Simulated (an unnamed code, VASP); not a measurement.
## I (solid I2 (Cmce)): VASP beside the unnamed code

One calculation is typed for both programs; each brings its own data sets. How far apart do they land? The cell is taken from a series of runs on this material, whose earlier steps may have relaxed, scaled, displaced or heated it; both programs get it as it stands.

Main program and level: unnamed code; plane waves, with VASP 6.6.1 beside it; HSE06.

### 1. The structure

The structure is orthorhombic, space group Cmce (No. 64). The conventional cell has a = 7.501 Å, b = 4.393 Å, c = 9.626 Å, α = 90.00°, β = 90.00°, γ = 90.00°. Nearest to I lie 1 I at 2.81 Å.

### 2. VASP: single point, HSE06

A single point takes one fixed geometry, so differences don't come from the geometry; what else differs is listed under the comparison.

Lines of VASP's logs that name or quote its potential files are left out.

The run reads the wave functions of an earlier VASP run, which isn't shown here.

The input, INCAR:

```
SYSTEM = I
PREC = Accurate
ENCUT = 400
EDIFF = 1E-06
NELM = 100
ISMEAR = -1
SIGMA = 0.01
LREAL = .FALSE.
ALGO = Normal
LHFCALC = .TRUE.
AEXX = 0.25
GGA = PE
HFSCREEN = 0.208
LASPH = .TRUE.
NBANDS = 20
PRECFOCK = Fast
LORBIT = 11
LWAVE = .FALSE.
LCHARG = .FALSE.
KPAR = 4
NCORE = 2
ISIF = 2
```

The input, POSCAR:

```
I
1.0
    3.7505467424     -2.1964930304      0.0000000000
    3.7505467424      2.1964930304      0.0000000000
    0.0000000000      0.0000000000      9.6257375893
I
4
Direct
    0.8265749158      0.1734250842      0.1227631169
    0.6734250842      0.3265749158      0.6227631169
    0.1734250842      0.8265749158      0.8772368831
    0.3265749158      0.6734250842      0.3772368831
```

The input, KPOINTS:

```
Automatic mesh
0
Gamma
5 5 2
0 0 0
```

The projector-augmented-wave data sets are I (PBE family, release 64).

On the command line:

```bash
$ mpirun -np 8 vasp_std
```

Numbers of over 12 decimals in the logs are rounded to 6 here.

What it wrote:

```text
[banner, memory and clock lines left out]
running    8 mpi-ranks, on    1 nodes
 distrk:  each k-point on    2 cores,    4 groups
 distr:  one band on    2 cores,    1 groups

 POSCAR found type information on POSCAR I
 POSCAR found :  1 types and       4 ions
 LDA part: xc-table for (Slater+PW92), standard interpolation
 found WAVECAR, reading the header
 POSCAR, INCAR and KPOINTS ok, starting setup
 FFT: planning ... GRIDC
 FFT: planning ... GRID_SOFT
 FFT: planning ... GRID
 reading WAVECAR
 the WAVECAR file was read successfully
 initial charge from wavefunction
 entering main loop
       N       E                     dE             d eps       ncg     rms          rms(c)
DAV:   1    -0.794700648783E+01   -0.79470E+01   -0.13663E+00   720   0.673E+00    0.626E+00
DAV:   2    -0.796010063052E+01   -0.13094E-01   -0.49587E-02   740   0.117E+00    0.399E+00
DAV:   3    -0.795712347008E+01    0.29772E-02   -0.33747E-03   776   0.302E-01    0.232E+00
DAV:   4    -0.795607683938E+01    0.10466E-02   -0.12054E-03   772   0.171E-01    0.131E+00
DAV:   5    -0.795581694831E+01    0.25989E-03   -0.38265E-04   800   0.982E-02    0.735E-01
DAV:   6    -0.795575620529E+01    0.60743E-04   -0.94630E-05   920   0.495E-02    0.420E-01
DAV:   7    -0.795574338969E+01    0.12816E-04   -0.20763E-05   816   0.226E-02    0.244E-01
DAV:   8    -0.795574194053E+01    0.14492E-05   -0.56839E-06   740   0.124E-02    0.143E-01
DAV:   9    -0.795574283988E+01   -0.89935E-06   -0.12661E-06   408   0.679E-03
   1 F= -.79557428E+01 E0= -.79557428E+01  d E =-.253774E-13
```

Parts of OUTCAR (step 2):

```text
ion  position               nearest neighbor table
   1  0.827  0.173  0.123-   3 2.81   4 3.29   4 3.29
   2  0.673  0.327  0.623-   4 2.81   3 3.29   3 3.29
   3  0.173  0.827  0.877-   1 2.81   2 3.29   2 3.29
   4  0.327  0.673  0.377-   2 2.81   1 3.29   1 3.29

  LATTYP: Found a base centered orthorhombic cell.
 ALAT       =     4.3929860608
 B/A-ratio  =     1.7075158858
 C/A-ratio  =     2.1911605127

 Subroutine GETGRP returns: Found  8 space group operations
 (whereof  4 operations were pure point group operations)

The static configuration has the point symmetry C_2h.
 The point group associated with its full space group is D_2h.

 Found     18 irreducible k-points:

   k-points           NKPTS =     18   k-points in BZ     NKDIM =     50   number of bands    NBANDS=     20

   dimension x,y,z NGX =    28 NGY =   28 NGZ =   64
   dimension x,y,z NGXF=    56 NGYF=   56 NGZF=  128

   ENCUT  =  400.0 eV  29.40 Ry    5.42 a.u.   7.09  7.09 15.70*2*pi/ulx,y,z

   NELECT =      28.0000    total number of electrons

 k-points in reciprocal lattice and weights: Automatic mesh
   0.00000000  0.00000000  0.00000000       0.020
   0.20000000  0.00000000  0.00000000       0.080
   0.40000000  0.00000000  0.00000000       0.080
   0.20000000  0.20000000  0.00000000       0.040
   0.40000000  0.20000000  0.00000000       0.080
  -0.40000000  0.20000000  0.00000000       0.080
  -0.20000000  0.20000000  0.00000000       0.040
   0.40000000  0.40000000  0.00000000       0.040
  -0.40000000  0.40000000  0.00000000       0.040
[...]
0.40000000  0.40000000  0.50000000       0.040
  -0.40000000  0.40000000  0.50000000       0.040

  exchange ACFDT corr.  =         0.00000000  see jH, gK, PRB 81, 115126

 average (electrostatic) potential at core
       1 -89.0080       2 -89.0080       3 -89.0080       4 -89.0080

 E-fermi :   2.9047

 k-point     1 :       0.0000    0.0000    0.0000
  band No.  band energies     occupation
    ...
     10       1.2499      2.00000
     11       1.5088      2.00000
     12       1.8816      2.00000
     13       2.0534      2.00000
     14       2.6329      2.00000
     15       4.5517      0.00000
     16       5.5478      0.00000
     17       8.3269      0.00000
     18       8.6872      0.00000
     19       9.2401      0.00000
    ...

 k-point     2 :       0.2000    0.0000    0.0000
  band No.  band energies     occupation
    ...
     10       1.1792      2.00000
     11       1.8264      2.00000
     12       2.2029      2.00000
     13       2.2637      2.00000
     14       2.5872      2.00000
     15       4.5056      0.00000
     16       5.1903      0.00000
     17       9.3869      0.00000
     18       9.3959      0.00000
     19       9.6715      0.00000
    ...

 k-point     3 :       0.4000    0.0000    0.0000
  band No.  band energies     occupation
    ...
     10       0.7964      2.00000
     11       1.2581      2.00000
     12       1.2975      2.00000
     13       1.7751      2.00000
     14       1.7926      2.00000
     15       5.5259      0.00000
     16       5.6411      0.00000
     17       8.8226      0.00000
     18       8.8278      0.00000
     19      10.7356      0.00000
    ...

  Total        1.1023551      1.1398251      0.2603501      0.0000000      0.0000000      0.0000000
  in kB       11.1363705     11.5149051      2.6301464      0.0000000      0.0000000      0.0000000
  external PRESSURE =       8.4271407 kB  Pullay stress =       0.0000000 kB

  energy-cutoff  :      400.00
  volume of cell :      158.59
      direct lattice vectors                 reciprocal lattice vectors
     3.750546742 -2.196493030  0.000000000     0.133313896 -0.227635596  0.000000000
     3.750546742  2.196493030  0.000000000     0.133313896  0.227635596  0.000000000
     0.000000000  0.000000000  9.625737589     0.000000000  0.000000000  0.103888143

 POSITION                                       TOTAL-FORCE (eV/Angst)
 -----------------------------------------------------------------------------------
      3.75055     -1.43464      1.18169         0.000000     -0.309248     -0.434010
      3.75055     -0.76185      5.99455         0.000000      0.309248     -0.434010
      3.75055      1.43464      8.44405         0.000000      0.309248      0.434010
      3.75055      0.76185      3.63118         0.000000     -0.309248      0.434010
 -----------------------------------------------------------------------------------
    total drift:                               -0.000000     -0.000000     -0.000000

  FREE ENERGIE OF THE ION-ELECTRON SYSTEM (eV)
  ---------------------------------------------------
  free  energy   TOTEN  =        -7.9557428399 eV

  energy  without entropy=       -7.9557428399  energy(sigma->0) =       -7.95574284

 total charge
# of ion       s       p       d       tot
------------------------------------------
    1        1.546   2.698   0.032   4.275
    2        1.546   2.698   0.032   4.275
    3        1.546   2.698   0.032   4.275
    4        1.546   2.698   0.032   4.275
--------------------------------------------------
tot          6.182  10.791   0.128  17.100

[... 3 further parts left out ...]
```

The k-mesh is coarse for exact exchange; levels may shift by about 0.1 eV on a finer one.

(Part 1 of 2 ends here.)

[Lines on the potential files, build, host, timing and source positions are cut from VASP's logs without a mark.]

[Logs are printed without paths, hosts, clocks, repeated set-up lines and the standing remarks that a program may print on its own settings, such as how far it seeks lower states.]

[Hosts, paths, dates, database ids (printed as entryN), source tags and the programs' standing remarks are cut or masked in the printed files.]

[VASP runs that did not converge can be left out without a line of their own.]
